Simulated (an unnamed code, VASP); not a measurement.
# WS2 (Tungstenite): VASP beside the unnamed code, part 2 of 3

Aim: how closely do two programs agree when they are given the same cell, functional and k mesh? The cell is taken from a series of runs on this material, whose earlier steps may have relaxed, scaled, displaced or heated it; both programs get it as it stands.

VASP 6.6.1 and the unnamed code.

So far. Step 2 (unnamed code: single point, r2SCAN with rVV10): The run ends at a pressure of -1.06 GPa, with forces up to 0.025 eV/Å.

### Step 3. VASP: single point, r2SCAN with rVV10

Level of this step: r2SCAN with rVV10, no spin polarisation; plane waves and PAW (W, S) (VASP).

The same cell, functional and mesh now go to VASP, with its own data sets.

Lines of VASP's logs that name or quote its potential files are left out.

The input, INCAR:

```
SYSTEM = WS2
PREC = Accurate
ENCUT = 660
EDIFF = 1E-06
NELM = 120
ISMEAR = 0
SIGMA = 0.01
LREAL = .FALSE.
ALGO = Normal
METAGGA = R2SCAN
LUSE_VDW = .TRUE.
IVDW_NL = 2
BPARAM = 11.95
CPARAM = 0.0093
LASPH = .TRUE.
NBANDS = 24
LORBIT = 11
LWAVE = .FALSE.
LCHARG = .FALSE.
ISIF = 2
GGA_COMPAT = .FALSE.
EFERMI = MIDGAP
LMIXTAU = .TRUE.
KPAR = 2
```

The input, POSCAR:

```
WS2
1.0
    3.1800000000      0.0000000000      0.0000000000
   -1.5900000000      2.7539607840      0.0000000000
    0.0000000000      0.0000000000     15.7000000000
W S
2 4
Direct
    0.3333333332      0.6666666668      0.1480891720
    0.6666666666      0.3333333334      0.6480891720
    0.3333333332      0.6666666668      0.5485668790
    0.6666666666      0.3333333334      0.0485668790
    0.3333333332      0.6666666668      0.7476114650
    0.6666666666      0.3333333334      0.2476114650
```

The input, KPOINTS:

```
Automatic mesh
0
Gamma
12 12 2
0 0 0
```

Potentials, in the order of the species: W and S (PBE family, release 64).

On the command line:

```bash
mpirun -np 2 vasp_std
```

Numbers of over 12 decimals in the logs are rounded to 6 here.

Log:

```text
[banner, memory and clock lines left out]
running    2 mpi-ranks, on    1 nodes
 distrk:  each k-point on    1 cores,    2 groups
 distr:  one band on    1 cores,    1 groups

 POSCAR found type information on POSCAR W S
 POSCAR found :  2 types and       6 ions
|                                                                             |
|               ----> ADVICE to this user running VASP <----                  |
|                                                                             |
|     You have switched on vdW-DFT.                                           |
|     This routine was written and supplied by Jiri Klimes. We recommend      |
|     that you carefully read and cite the following publications:            |
|       J. Klimes, D.R. Bowler, A. Michelides                                 |
|          J. Phys.: Cond Matt. 22 022201 (2010)                              |
|       J. Klimes, D.R. Bowler, A. Michelides                                 |
|          Phys. Rev. B. 83, 195131 (2011)                                    |
|     and references therein.                                                 |
|                                                                             |

|                                                                             |
|               ----> ADVICE to this user running VASP <----                  |
|                                                                             |
|     You enforced a specific xc type in the INCAR file but a different       |
|     [... a line on the potential file left out ...]
|     I HOPE YOU KNOW WHAT YOU ARE DOING!                                     |
|                                                                             |

 LDA part: xc-table for (None), standard interpolation
 POSCAR, INCAR and KPOINTS ok, starting setup
 FFT: planning ... GRIDC
 FFT: planning ... GRID_SOFT
 FFT: planning ... GRID
 WAVECAR not read
 entering main loop
       N       E                     dE             d eps       ncg     rms          rms(c)
Total rVV10 correction in eV:      0.8721486    47.2063438
Total rVV10 correction in eV:      0.8721486    47.2063438
DAV:   1     0.140883394800E+03    0.14088E+03   -0.18128E+04  1824   0.160E+03
DAV:   2    -0.124666667149E+03   -0.26555E+03   -0.25388E+03  2496   0.305E+02
DAV:   3    -0.145807700534E+03   -0.21141E+02   -0.20986E+02  2488   0.835E+01
DAV:   4    -0.146273633427E+03   -0.46593E+00   -0.46474E+00  2520   0.138E+01
DAV:   5    -0.146286279024E+03   -0.12646E-01   -0.12639E-01  2464   0.206E+00    0.363E+01
Total rVV10 correction in eV:      0.8820912    47.2063437
Total rVV10 correction in eV:      0.8820912    47.2063437
DAV:   6    -0.144932809467E+03    0.13535E+01   -0.12238E+01  2560   0.179E+01    0.195E+01
Total rVV10 correction in eV:      0.8618696    47.2063437
Total rVV10 correction in eV:      0.8618696    47.2063437
DAV:   7    -0.140479239600E+03    0.44536E+01   -0.43353E+00  2472   0.131E+01    0.987E+00
Total rVV10 correction in eV:      0.8682402    47.2063437
Total rVV10 correction in eV:      0.8682402    47.2063437
DAV:   8    -0.140833286302E+03   -0.35405E+00   -0.60348E-01  2568   0.558E+00    0.853E-01
Total rVV10 correction in eV:      0.8739325    47.2063437
Total rVV10 correction in eV:      0.8739325    47.2063437
DAV:   9    -0.140152145042E+03    0.68114E+00   -0.14462E-01  2448   0.237E+00    0.520E-01
Total rVV10 correction in eV:      0.8764264    47.2063437
Total rVV10 correction in eV:      0.8764264    47.2063437
DAV:  10    -0.139933461342E+03    0.21868E+00   -0.26913E-02  2312   0.147E+00    0.497E-01
Total rVV10 correction in eV:      0.8798930    47.2063437
Total rVV10 correction in eV:      0.8798930    47.2063437
DAV:  11    -0.139530480636E+03    0.40298E+00   -0.11510E-01  1968   0.273E+00    0.290E-01
Total rVV10 correction in eV:      0.8801776    47.2063437
Total rVV10 correction in eV:      0.8801776    47.2063437
DAV:  12    -0.139568676574E+03   -0.38196E-01   -0.16505E-02  2000   0.139E+00    0.188E-01
Total rVV10 correction in eV:      0.8825927    47.2063437
Total rVV10 correction in eV:      0.8825927    47.2063437
DAV:  13    -0.139491670937E+03    0.77006E-01   -0.39146E-02  1904   0.168E+00    0.184E-01
Total rVV10 correction in eV:      0.8853036    47.2063437
Total rVV10 correction in eV:      0.8853036    47.2063437
DAV:  14    -0.139400519669E+03    0.91151E-01   -0.13757E-01  2160   0.248E+00    0.222E-01
Total rVV10 correction in eV:      0.8835654    47.2063437
Total rVV10 correction in eV:      0.8835654    47.2063437
DAV:  15    -0.139427496314E+03   -0.26977E-01   -0.29784E-02  2016   0.150E+00    0.259E-01
Total rVV10 correction in eV:      0.8830660    47.2063437
Total rVV10 correction in eV:      0.8830660    47.2063437
DAV:  16    -0.139425191706E+03    0.23046E-02   -0.42866E-04  2400   0.163E-01    0.258E-01
Total rVV10 correction in eV:      0.8867297    47.2063437
Total rVV10 correction in eV:      0.8867297    47.2063437
DAV:  17    -0.139412009222E+03    0.13182E-01   -0.34883E-03  2040   0.571E-01    0.118E-01
Total rVV10 correction in eV:      0.8911522    47.2063437
Total rVV10 correction in eV:      0.8911522    47.2063437
DAV:  18    -0.139395509025E+03    0.16500E-01   -0.33442E-02  1880   0.153E+00    0.631E-02
Total rVV10 correction in eV:      0.8910735    47.2063437
Total rVV10 correction in eV:      0.8910735    47.2063437
DAV:  19    -0.139396719440E+03   -0.12104E-02   -0.78589E-04  2376   0.209E-01    0.936E-02
Total rVV10 correction in eV:      0.8931993    47.2063437
Total rVV10 correction in eV:      0.8931993    47.2063437
DAV:  20    -0.139398825853E+03   -0.21064E-02   -0.57903E-04  2184   0.219E-01    0.541E-02
Total rVV10 correction in eV:      0.8948233    47.2063437
Total rVV10 correction in eV:      0.8948233    47.2063437
DAV:  21    -0.139398999508E+03   -0.17365E-03   -0.45251E-04  1912   0.183E-01    0.414E-02
Total rVV10 correction in eV:      0.8943511    47.2063437
Total rVV10 correction in eV:      0.8943511    47.2063437
DAV:  22    -0.139400930135E+03   -0.19306E-02   -0.59315E-04  1960   0.224E-01    0.270E-02
Total rVV10 correction in eV:      0.8935664    47.2063437
Total rVV10 correction in eV:      0.8935664    47.2063437
DAV:  23    -0.139401860233E+03   -0.93010E-03   -0.55376E-04  2048   0.205E-01    0.214E-02
Total rVV10 correction in eV:      0.8933356    47.2063437
Total rVV10 correction in eV:      0.8933356    47.2063437
DAV:  24    -0.139401821561E+03    0.38671E-04   -0.21556E-05  2056   0.393E-02    0.910E-03
Total rVV10 correction in eV:      0.8934608    47.2063437
Total rVV10 correction in eV:      0.8934608    47.2063437
DAV:  25    -0.139402010287E+03   -0.18873E-03   -0.14625E-04  2024   0.111E-01    0.725E-03
Total rVV10 correction in eV:      0.8934849    47.2063437
Total rVV10 correction in eV:      0.8934849    47.2063437
DAV:  26    -0.139402008300E+03    0.19874E-05   -0.40456E-06  2200   0.158E-02    0.814E-03
Total rVV10 correction in eV:      0.8933214    47.2063437
Total rVV10 correction in eV:      0.8933214    47.2063437
DAV:  27    -0.139402014547E+03   -0.62468E-05   -0.55051E-06  2000   0.190E-02    0.437E-03
Total rVV10 correction in eV:      0.8932443    47.2063437
Total rVV10 correction in eV:      0.8932443    47.2063437
DAV:  28    -0.139402016149E+03   -0.16022E-05   -0.22803E-06  1776   0.147E-02    0.469E-03
Total rVV10 correction in eV:      0.8932258    47.2063437
Total rVV10 correction in eV:      0.8932258    47.2063437
DAV:  29    -0.139402017358E+03   -0.12090E-05   -0.93752E-07  1352   0.101E-02    0.315E-03
Total rVV10 correction in eV:      0.8931736    47.2063437
Total rVV10 correction in eV:      0.8931736    47.2063437
DAV:  30    -0.139402017043E+03    0.31522E-06   -0.65505E-07  1208   0.607E-03
Total rVV10 correction in eV:      0.8932280    47.2063437
Total rVV10 correction in eV:      0.8932280    47.2063437
Total rVV10 correction in eV:      0.8931740    47.2063437
Total rVV10 correction in eV:      0.8931740    47.2063437
   1 F= -.13940202E+03 E0= -.13940202E+03  d E =0.000000E+00
```

From OUTCAR (step 3):

```text
ion  position               nearest neighbor table
   1  0.333  0.667  0.148-   4 2.41   6 2.41   4 2.41   6 2.41   4 2.41   6 2.41
   2  0.667  0.333  0.648-   3 2.41   5 2.41   3 2.41   5 2.41   3 2.41   5 2.41
   3  0.333  0.667  0.549-   2 2.41   2 2.41   2 2.41
   4  0.667  0.333  0.049-   1 2.41   1 2.41   1 2.41
   5  0.333  0.667  0.748-   2 2.41   2 2.41   2 2.41
   6  0.667  0.333  0.248-   1 2.41   1 2.41   1 2.41

  LATTYP: Found a hexagonal cell.
 ALAT       =     3.1800000000
 C/A-ratio  =     4.9371069182

 Subroutine GETGRP returns: Found 24 space group operations
 (whereof  6 operations were pure point group operations)

The static configuration has the point symmetry C_3v.
 The point group associated with its full space group is D_6h.

 Found     38 irreducible k-points:

   k-points           NKPTS =     38   k-points in BZ     NKDIM =     38   number of bands    NBANDS=     24

   dimension x,y,z NGX =    28 NGY =   28 NGZ =  140
   dimension x,y,z NGXF=    56 NGYF=   56 NGZF=  280

   ENCUT  =  660.0 eV  48.51 Ry    6.96 a.u.   6.66  6.66 32.89*2*pi/ulx,y,z

   NELECT =      36.0000    total number of electrons

 k-points in reciprocal lattice and weights: Automatic mesh
   0.00000000  0.00000000  0.00000000       0.003
   0.08333333  0.00000000  0.00000000       0.021
   0.16666667  0.00000000  0.00000000       0.021
   0.25000000  0.00000000  0.00000000       0.021
   0.33333333  0.00000000  0.00000000       0.021
   0.41666667  0.00000000  0.00000000       0.021
   0.50000000  0.00000000  0.00000000       0.010
   0.08333333  0.08333333  0.00000000       0.021
   0.16666667  0.08333333  0.00000000       0.042
[...]
0.33333333  0.25000000  0.50000000       0.042
   0.33333333  0.33333333  0.50000000       0.007

 average (electrostatic) potential at core
       1 -48.3524       2 -48.3524       3 -91.4057       4 -91.4057       5 -91.4057
       6 -91.4057

 E-fermi :   3.9777

 k-point     1 :       0.0000    0.0000    0.0000
  band No.  band energies     occupation
    ...
     14       1.2099      2.00000
     15       1.2107      2.00000
     16       1.2107      2.00000
     17       2.7790      2.00000
     18       3.0756      2.00000
     19       6.0428      0.00000
     20       6.0428      0.00000
     21       6.0432      0.00000
     22       6.0432      0.00000
     23       6.1938      0.00000
    ...

 k-point     2 :       0.0833    0.0000    0.0000
  band No.  band energies     occupation
    ...
     14       1.0261      2.00000
     15       1.3739      2.00000
     16       1.5181      2.00000
     17       2.7411      2.00000
     18       2.9846      2.00000
     19       5.8631      0.00000
     20       5.9402      0.00000
     21       5.9711      0.00000
     22       5.9743      0.00000
     23       6.0848      0.00000
    ...

 k-point     3 :       0.1667    0.0000    0.0000
  band No.  band energies     occupation
    ...
     14       0.5932      2.00000
     15       1.3860      2.00000
     16       1.5571      2.00000
     17       2.5263      2.00000
     18       2.6442      2.00000
     19       5.3750      0.00000
     20       5.6457      0.00000
     21       5.8479      0.00000
     22       5.8548      0.00000
     23       5.9317      0.00000
    ...

  Total       -1.1718062     -1.1718062     -1.2794860     -0.0000000      0.0000000      0.0000000
  in kB      -13.6546900    -13.6546900    -14.9094496     -0.0000000      0.0000000      0.0000000
  external PRESSURE =     -14.0729432 kB  Pullay stress =       0.0000000 kB

  energy-cutoff  :      660.00
  volume of cell :      137.49
      direct lattice vectors                 reciprocal lattice vectors
     3.180000000  0.000000000  0.000000000     0.314465409  0.181556688  0.000000000
    -1.590000000  2.753960784  0.000000000     0.000000000  0.363113377  0.000000000
     0.000000000  0.000000000 15.700000000     0.000000000  0.000000000  0.063694268

 POSITION                                       TOTAL-FORCE (eV/Angst)
 -----------------------------------------------------------------------------------
     -0.00000      1.83597      2.32500         0.000000      0.000000      0.000000
      1.59000      0.91799     10.17500         0.000000     -0.000000      0.000000
     -0.00000      1.83597      8.61250         0.000000      0.000000      0.064296
      1.59000      0.91799      0.76250         0.000000     -0.000000      0.064296
     -0.00000      1.83597     11.73750        -0.000000      0.000000     -0.064296
      1.59000      0.91799      3.88750        -0.000000     -0.000000     -0.064296
 -----------------------------------------------------------------------------------
    total drift:                                0.000001     -0.000000      0.000002

  FREE ENERGIE OF THE ION-ELECTRON SYSTEM (eV)
  ---------------------------------------------------
  free  energy   TOTEN  =      -139.4020170429 eV

  energy  without entropy=     -139.4020170429  energy(sigma->0) =     -139.40201704

 total charge
# of ion       s       p       d       tot
------------------------------------------
    1        0.542   0.714   4.238   5.493
    2        0.542   0.714   4.238   5.493
    3        1.349   2.380   0.000   3.729
    4        1.349   2.380   0.000   3.729
    5        1.349   2.380   0.000   3.729
    6        1.349   2.380   0.000   3.729
--------------------------------------------------
tot          6.481  10.947   8.476  25.903

[... 3 further parts left out ...]
```

This run has no spin polarisation, so a moment on W, if there is one, isn't seen. The data set W keeps the semicore shell frozen, which is cheaper and a little less accurate.

### Step 4. Side by side

Known differences besides the potentials themselves: VASP keeps PBE cores, the unnamed code makes them for the functional; fixed occupations in the unnamed code, narrow Gaussian smearing in VASP; the data sets hold 80 valence electrons in the unnamed code (on PAW files that the input asks for by source) and 36 in VASP; the cutoff is 950 eV in the unnamed code and 660 eV in VASP. Total energies have different zeros and are not compared.

The two programs side by side:

```tsv
quantity	unnamed code	VASP	difference
pressure (GPa)	-1.06	-1.41	+0.35
gap on the k mesh (eV)	1.788	1.804	-0.016
```

Forces (eV/Å; atoms numbered as in POSCAR):

```tsv
atom	unnamed code x, y, z	VASP x, y, z
W1	0.000, 0.000, 0.000	0.000, 0.000, 0.000
W2	0.000, 0.000, 0.000	0.000, 0.000, 0.000
S3	0.000, 0.000, 0.025	0.000, 0.000, 0.064
S4	0.000, 0.000, 0.025	0.000, 0.000, 0.064
S5	0.000, 0.000, -0.025	0.000, 0.000, -0.064
S6	0.000, 0.000, -0.025	0.000, 0.000, -0.064
```

The forces differ by 19 meV/Å r.m.s., which is 61.3 % of the r.m.s. force of 0.030 eV/Å (both taken over all components). A gap on the mesh is an upper bound, since the band edges may lie between its points; neither run holds spin-orbit coupling, which can move the band edges of a compound of W.

### Step 5. What the set-up changes

Further runs change the set-up of one program: the unnamed code's method, potentials or start, or VASP's data sets, cutoff or form of LDA. The table gives the unnamed code less VASP for each quantity, since a change that brings one quantity closer may part another.

```tsv
run	r.m.s. force difference (meV/Å)	pressure (GPa)	gap on the k mesh (eV)
as above	19	0.35	-0.016
VASP with the data sets W_sv and S and a cutoff of 550 eV	17	-0.27	-0.015
```

### Step 6. VASP: single point, r2SCAN with D4

A single point takes one fixed geometry, so differences don't come from the geometry; what else differs is listed under the comparison.

Changes to INCAR since step 3:

```diff
@@ -10,6 +10,7 @@
 METAGGA = R2SCAN
-LUSE_VDW = .TRUE.
-IVDW_NL = 2
-BPARAM = 11.95
-CPARAM = 0.0093
+IVDW = 13
+VDW_S6 = 1
+VDW_S8 = 0.6018749
+VDW_A1 = 0.51559235
+VDW_A2 = 5.77342911
 LASPH = .TRUE.
```

POSCAR is that of step 3.

KPOINTS is that of step 3.

On the command line:

```bash
mpirun -np 2 vasp_std
```

Log:

```text
[banner, memory and clock lines left out]
running    2 mpi-ranks, on    1 nodes
[...]
[... a notice as in an earlier step ...]

 LDA part: xc-table for (None), standard interpolation
 POSCAR, INCAR and KPOINTS ok, starting setup
[...]
entering main loop
       N       E                     dE             d eps       ncg     rms          rms(c)
DAV:   1     0.141467577490E+03    0.14147E+03   -0.18148E+04  1824   0.160E+03
DAV:   2    -0.125508730840E+03   -0.26698E+03   -0.25552E+03  2488   0.306E+02
DAV:   3    -0.146682833335E+03   -0.21174E+02   -0.21017E+02  2488   0.836E+01
DAV:   4    -0.147154867969E+03   -0.47203E+00   -0.47081E+00  2520   0.139E+01
[...]
DAV:  28    -0.140297651517E+03    0.25440E-05   -0.34908E-06  1600   0.184E-02    0.378E-03
DAV:  29    -0.140297655064E+03   -0.35476E-05   -0.11354E-06  1368   0.119E-02    0.340E-03
DAV:  30    -0.140297655089E+03   -0.24627E-07   -0.23093E-07  1224   0.477E-03
   1 F= -.14104744E+03 E0= -.14104744E+03  d E =0.000000E+00
```

OUTCAR, selected parts (step 6):

```text
  Edisp (eV):   -0.74978

  Total      -1.27414    -1.27414    -1.54656     0.00000     0.00000     0.00000
  in kB     -14.84720   -14.84720   -18.02154     0.00000     0.00000     0.00000
  external pressure =      -15.91 kB  Pullay stress =        0.00 kB

 POSITION                                       TOTAL-FORCE (eV/Angst)
 -----------------------------------------------------------------------------------
     -0.00000      1.83597      2.32500         0.000000     -0.000000      0.000000
      1.59000      0.91799     10.17500        -0.000000      0.000000      0.000000
     -0.00000      1.83597      8.61250        -0.000000      0.000000      0.114289
      1.59000      0.91799      0.76250         0.000000     -0.000000      0.114289
     -0.00000      1.83597     11.73750        -0.000000      0.000000     -0.114289
      1.59000      0.91799      3.88750         0.000000     -0.000000     -0.114289
 -----------------------------------------------------------------------------------
    total drift:                                0.000001     -0.000000      0.000002

  FREE ENERGIE OF THE ION-ELECTRON SYSTEM (eV)
  ---------------------------------------------------
  free  energy   TOTEN  =      -141.0474370579 eV

  energy  without entropy=     -141.0474370579  energy(sigma->0) =     -141.04743706

[... 2 parts as in an earlier step ...]

[... 1 further part left out ...]
[key lines of the parts left out:]
E-fermi :   3.9939
```

The run ends at a pressure of -1.59 GPa, with forces up to 0.11 eV/Å.

[end of part 2 of 3]

[Lines on the potential files, build, host, timing and source positions are cut from VASP's logs without a mark.]

[Logs are printed without paths, hosts, clocks, repeated set-up lines and the standing remarks that a program may print on its own settings, such as how far it seeks lower states.]

[Hosts, paths, dates, database ids (printed as entryN), source tags and the programs' standing remarks are cut or masked in the printed files.]

[VASP runs that did not converge can be left out without a line of their own.]
